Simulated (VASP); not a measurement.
# Li2BiO3 (Cmmm) in VASP: a series of runs, part 2 of 2

VASP 6.6.1. Earlier steps stand in the parts before.

### Step 3. Single point, PBEsol (strained)

File INCAR:

```
SYSTEM = Li2BiO3
  ALGO = Normal
  EDIFF = 1E-7
  ENCUT = 520
  GGA = PS
  ISIF = 2
  ISMEAR = 0
  LASPH = .TRUE.
  LCHARG = .TRUE.
  LELF = .TRUE.
  LREAL = .FALSE.
  LVHAR = .TRUE.
  LWAVE = .FALSE.
  NBANDS = 28
  NELM = 80
  PREC = Accurate
  SIGMA = 0.1
```

File KPOINTS:

```
k-points
0
G
  10 10 10
  0 0 0
```

File POSCAR:

```
Li2BiO3
1.0
    2.2940147298     -4.9365570933      0.0000000000
    2.2940147298      4.9365570933      0.0000000000
    0.0000000000      0.0000000000      3.4900023008
Li Bi O
2 1 3
Direct
    0.6814639371      0.3185360629      0.5000000000
    0.3185360629      0.6814639371      0.5000000000
    0.0000000000      0.0000000000      0.0000000000
    0.1390937453      0.8609062547      0.5000000000
    0.8609062547      0.1390937453      0.5000000000
    0.5000000000      0.5000000000      0.0000000000
```

Potentials or basis: VASP PAW PBE potentials, release 64 (Li_sv, Bi_d, O).

The run is started by

```
> cat potpaw_PBE.64/Li_sv/POTCAR potpaw_PBE.64/Bi_d/POTCAR potpaw_PBE.64/O/POTCAR > POTCAR
> mpirun -np 1 vasp_std > vasp.out
```

It took 16 min on 1 thread of AMD EPYC 7R13, shared host; peak memory 0.43 GiB.

It converged, with:

* Free energy: -32.5421 eV
* Largest force: 1.419 eV/Å
* Band gap on the k mesh: zero (an odd number of electrons rules out a gap without spin polarisation)

Forces in eV/Å, atoms in the order of the input:
```
Li   0.000  1.419  0.000
Li   0.000 -1.419  0.000
Bi   0.000  0.000  0.000
O    0.000 -0.404  0.000
O    0.000  0.404  0.000
O    0.000  0.000  0.000
```

Levels at points of the mesh, in eV from the Fermi level:
```
           k point  band 18  band 19  band 20  band 21  band 22  band 23
(0.00, 0.00, 0.00)    -2.03    -1.97    -1.35     3.70     4.53     7.29
(0.50, 0.00, 0.00)    -1.41    -1.40     0.36     2.12     3.98     6.57
(0.50, 0.50, 0.00)    -2.16    -1.39    -1.24     2.48     6.11     7.21
(0.00, 0.00, 0.50)    -2.02    -1.82    -0.41     4.45     6.13     6.83
(0.50, 0.00, 0.50)    -2.02    -1.38     1.34     2.83     5.46     5.92
(0.50, 0.50, 0.50)    -2.11    -1.85     0.16     5.13     6.23     6.73
```

Caveat: the cell differs from its parent crystal (strained); the cutoff is under 1.25 times the usual one of these potentials, so pressure, stress and relaxed cells hold a basis-set (Pulay) error; the PAW data sets were made with another functional, which shifts forces and pressure a little; spin-orbit coupling is left out, which moves the levels of the heavy elements; an odd number of electrons without spin polarisation forces a metal; a magnetic or distorted state may lie lower.

### Step 4. Single point, PBEsol (strained)

File INCAR:

```
SYSTEM = Li2BiO3
PREC = Accurate
ENCUT = 520
EDIFF = 1E-6
ISMEAR = 0
SIGMA = 0.1
LREAL = .FALSE.
LASPH = .TRUE.
NELM = 100
ALGO = Normal
ISIF = 2
LWAVE = .FALSE.
LCHARG = .FALSE.
GGA = PS
NBANDS = 28
```

File KPOINTS:

```
Automatic mesh
0
G
  10 10 10
  0 0 0
```

File POSCAR:

```
Li2BiO3
1.0
    2.2070599081     -5.0566520935      0.0000000000
    2.2070599081      5.0566520935      0.0000000000
    0.0000000000      0.0000000000      3.5451362934
Li Bi O
2 1 3
Direct
    0.6697423473      0.3302576527      0.5000000000
    0.3302576527      0.6697423473      0.5000000000
    0.0000000000      0.0000000000      0.0000000000
    0.1248163592      0.8751836408      0.5000000000
    0.8751836408      0.1248163592      0.5000000000
    0.5000000000      0.5000000000      0.0000000000
```

Potentials or basis: VASP PAW PBE potentials, release 64 (Li_sv, Bi_d, O).

The run is started by

```
> cat potpaw_PBE.64/Li_sv/POTCAR potpaw_PBE.64/Bi_d/POTCAR potpaw_PBE.64/O/POTCAR > POTCAR
> mpirun -np 1 vasp_std > vasp.out
```

OUTCAR:

```text
SYSTEM = Li2BiO3
   PREC = Accurate
   ENCUT = 520
   EDIFF = 1E-6
   ISMEAR = 0
   LREAL = .FALSE.
   LASPH = .TRUE.
   NELM = 100
   ISIF = 2
   GGA = PS

 ion  position               nearest neighbor table
   1  0.670  0.330  0.500-   5 2.08   4 2.25   4 2.25
   2  0.330  0.670  0.500-   4 2.08   5 2.25   5 2.25
   3  0.000  0.000  0.000-   4 2.18   5 2.18   4 2.18   5 2.18   6 2.21   6 2.21
   4  0.125  0.875  0.500-   2 2.08   3 2.18   3 2.18   1 2.25   1 2.25
   5  0.875  0.125  0.500-   1 2.08   3 2.18   3 2.18   2 2.25   2 2.25
   6  0.500  0.500  0.000-   3 2.21   3 2.21

[... 952 lines left out ...]
  -------------------------------------------------------------------------------------
  Total       -2.3772050      0.6966217      1.8765891     -0.0000000      0.0000000      0.0000000
  in kB      -48.1323527     14.1048171     37.9961537     -0.0000000      0.0000000      0.0000000
  external PRESSURE =       1.3228727 kB  Pullay stress =       0.0000000 kB

 VOLUME and BASIS-vectors are now :
 -----------------------------------------------------------------------------
  energy-cutoff  :      520.00
  volume of cell :       79.13
      direct lattice vectors                 reciprocal lattice vectors
     2.207059908 -5.056652094  0.000000000     0.226545731 -0.098879652  0.000000000
     2.207059908  5.056652094  0.000000000     0.226545731  0.098879652  0.000000000
     0.000000000  0.000000000  3.545136293     0.000000000  0.000000000  0.282076602

 POSITION                                       TOTAL-FORCE (eV/Angst)
 -----------------------------------------------------------------------------------
      2.20706     -1.71666      1.77257        -0.000000      0.419087     -0.000000
      2.20706      1.71666      1.77257        -0.000000     -0.419087      0.000000
      0.00000      0.00000      0.00000         0.000000      0.000000      0.000000
      2.20706      3.79435      1.77257        -0.000000     -2.624708      0.000000
      2.20706     -3.79435      1.77257        -0.000000      2.624708      0.000000
      2.20706      0.00000      0.00000        -0.000000      0.000000      0.000000
 -----------------------------------------------------------------------------------
    total drift:                                0.000000     -0.000000     -0.000000

  FREE ENERGIE OF THE ION-ELECTRON SYSTEM (eV)
  ---------------------------------------------------
  free  energy   TOTEN  =       -32.4623821834 eV

  energy  without entropy=      -32.4568111561  energy(sigma->0) =      -32.45959667
```

Wall time 14 min (1 thread of AMD EPYC 7R13, shared host); peak memory 0.44 GiB.

What came out:

| Item | Value |
| --- | --- |
| Free energy | -32.4624 eV |
| Largest force | 2.625 eV/Å |
| Band gap on the k mesh | zero (an odd number of electrons rules out a gap without spin polarisation) |

Forces in eV/Å, atoms in the order of the input:
```
Li   0.000  0.419  0.000
Li   0.000 -0.419  0.000
Bi   0.000  0.000  0.000
O    0.000 -2.625  0.000
O    0.000  2.625  0.000
O    0.000  0.000  0.000
```

Caveat: the cell differs from its parent crystal (strained); the cutoff is under 1.25 times the usual one of these potentials, so pressure, stress and relaxed cells hold a basis-set (Pulay) error; the PAW data sets were made with another functional, which shifts forces and pressure a little; spin-orbit coupling is left out, which moves the levels of the heavy elements; an odd number of electrons without spin polarisation forces a metal; a magnetic or distorted state may lie lower.

### Step 5. Overview

```csv
cell,gap on the mesh (eV),largest force (eV/Å)
"a = 5.291, b = 5.291, c = 3.363 Å, angles 90.0, 90.0, 131.0°, 6 atoms, atomic positions A",none,2.59
"a = 5.444, b = 5.444, c = 3.490 Å, angles 90.0, 90.0, 130.2°, 6 atoms, atomic positions B",none,1.42
"a = 5.517, b = 5.517, c = 3.545 Å, angles 90.0, 90.0, 132.8°, 6 atoms, atomic positions C",none,2.62
```

Alike in all rows: task single point; level PBEsol; potentials or basis VASP PAW PBE potentials, release 64 (Li_sv, Bi_d, O); no spin polarisation; k mesh 10 × 10 × 10; cutoff (eV) 520; smearing gaussian 0.1 eV.

Caveats: the cutoff is under 1.25 times the usual one of these potentials, so pressure, stress and relaxed cells hold a basis-set (Pulay) error; the PAW data sets were made with another functional, which shifts forces and pressure a little; spin-orbit coupling is left out, which moves the levels of the heavy elements; an odd number of electrons without spin polarisation forces a metal; a magnetic or distorted state may lie lower.

Total energies depend on the potentials used, so only differences within one code and one set of settings carry meaning.
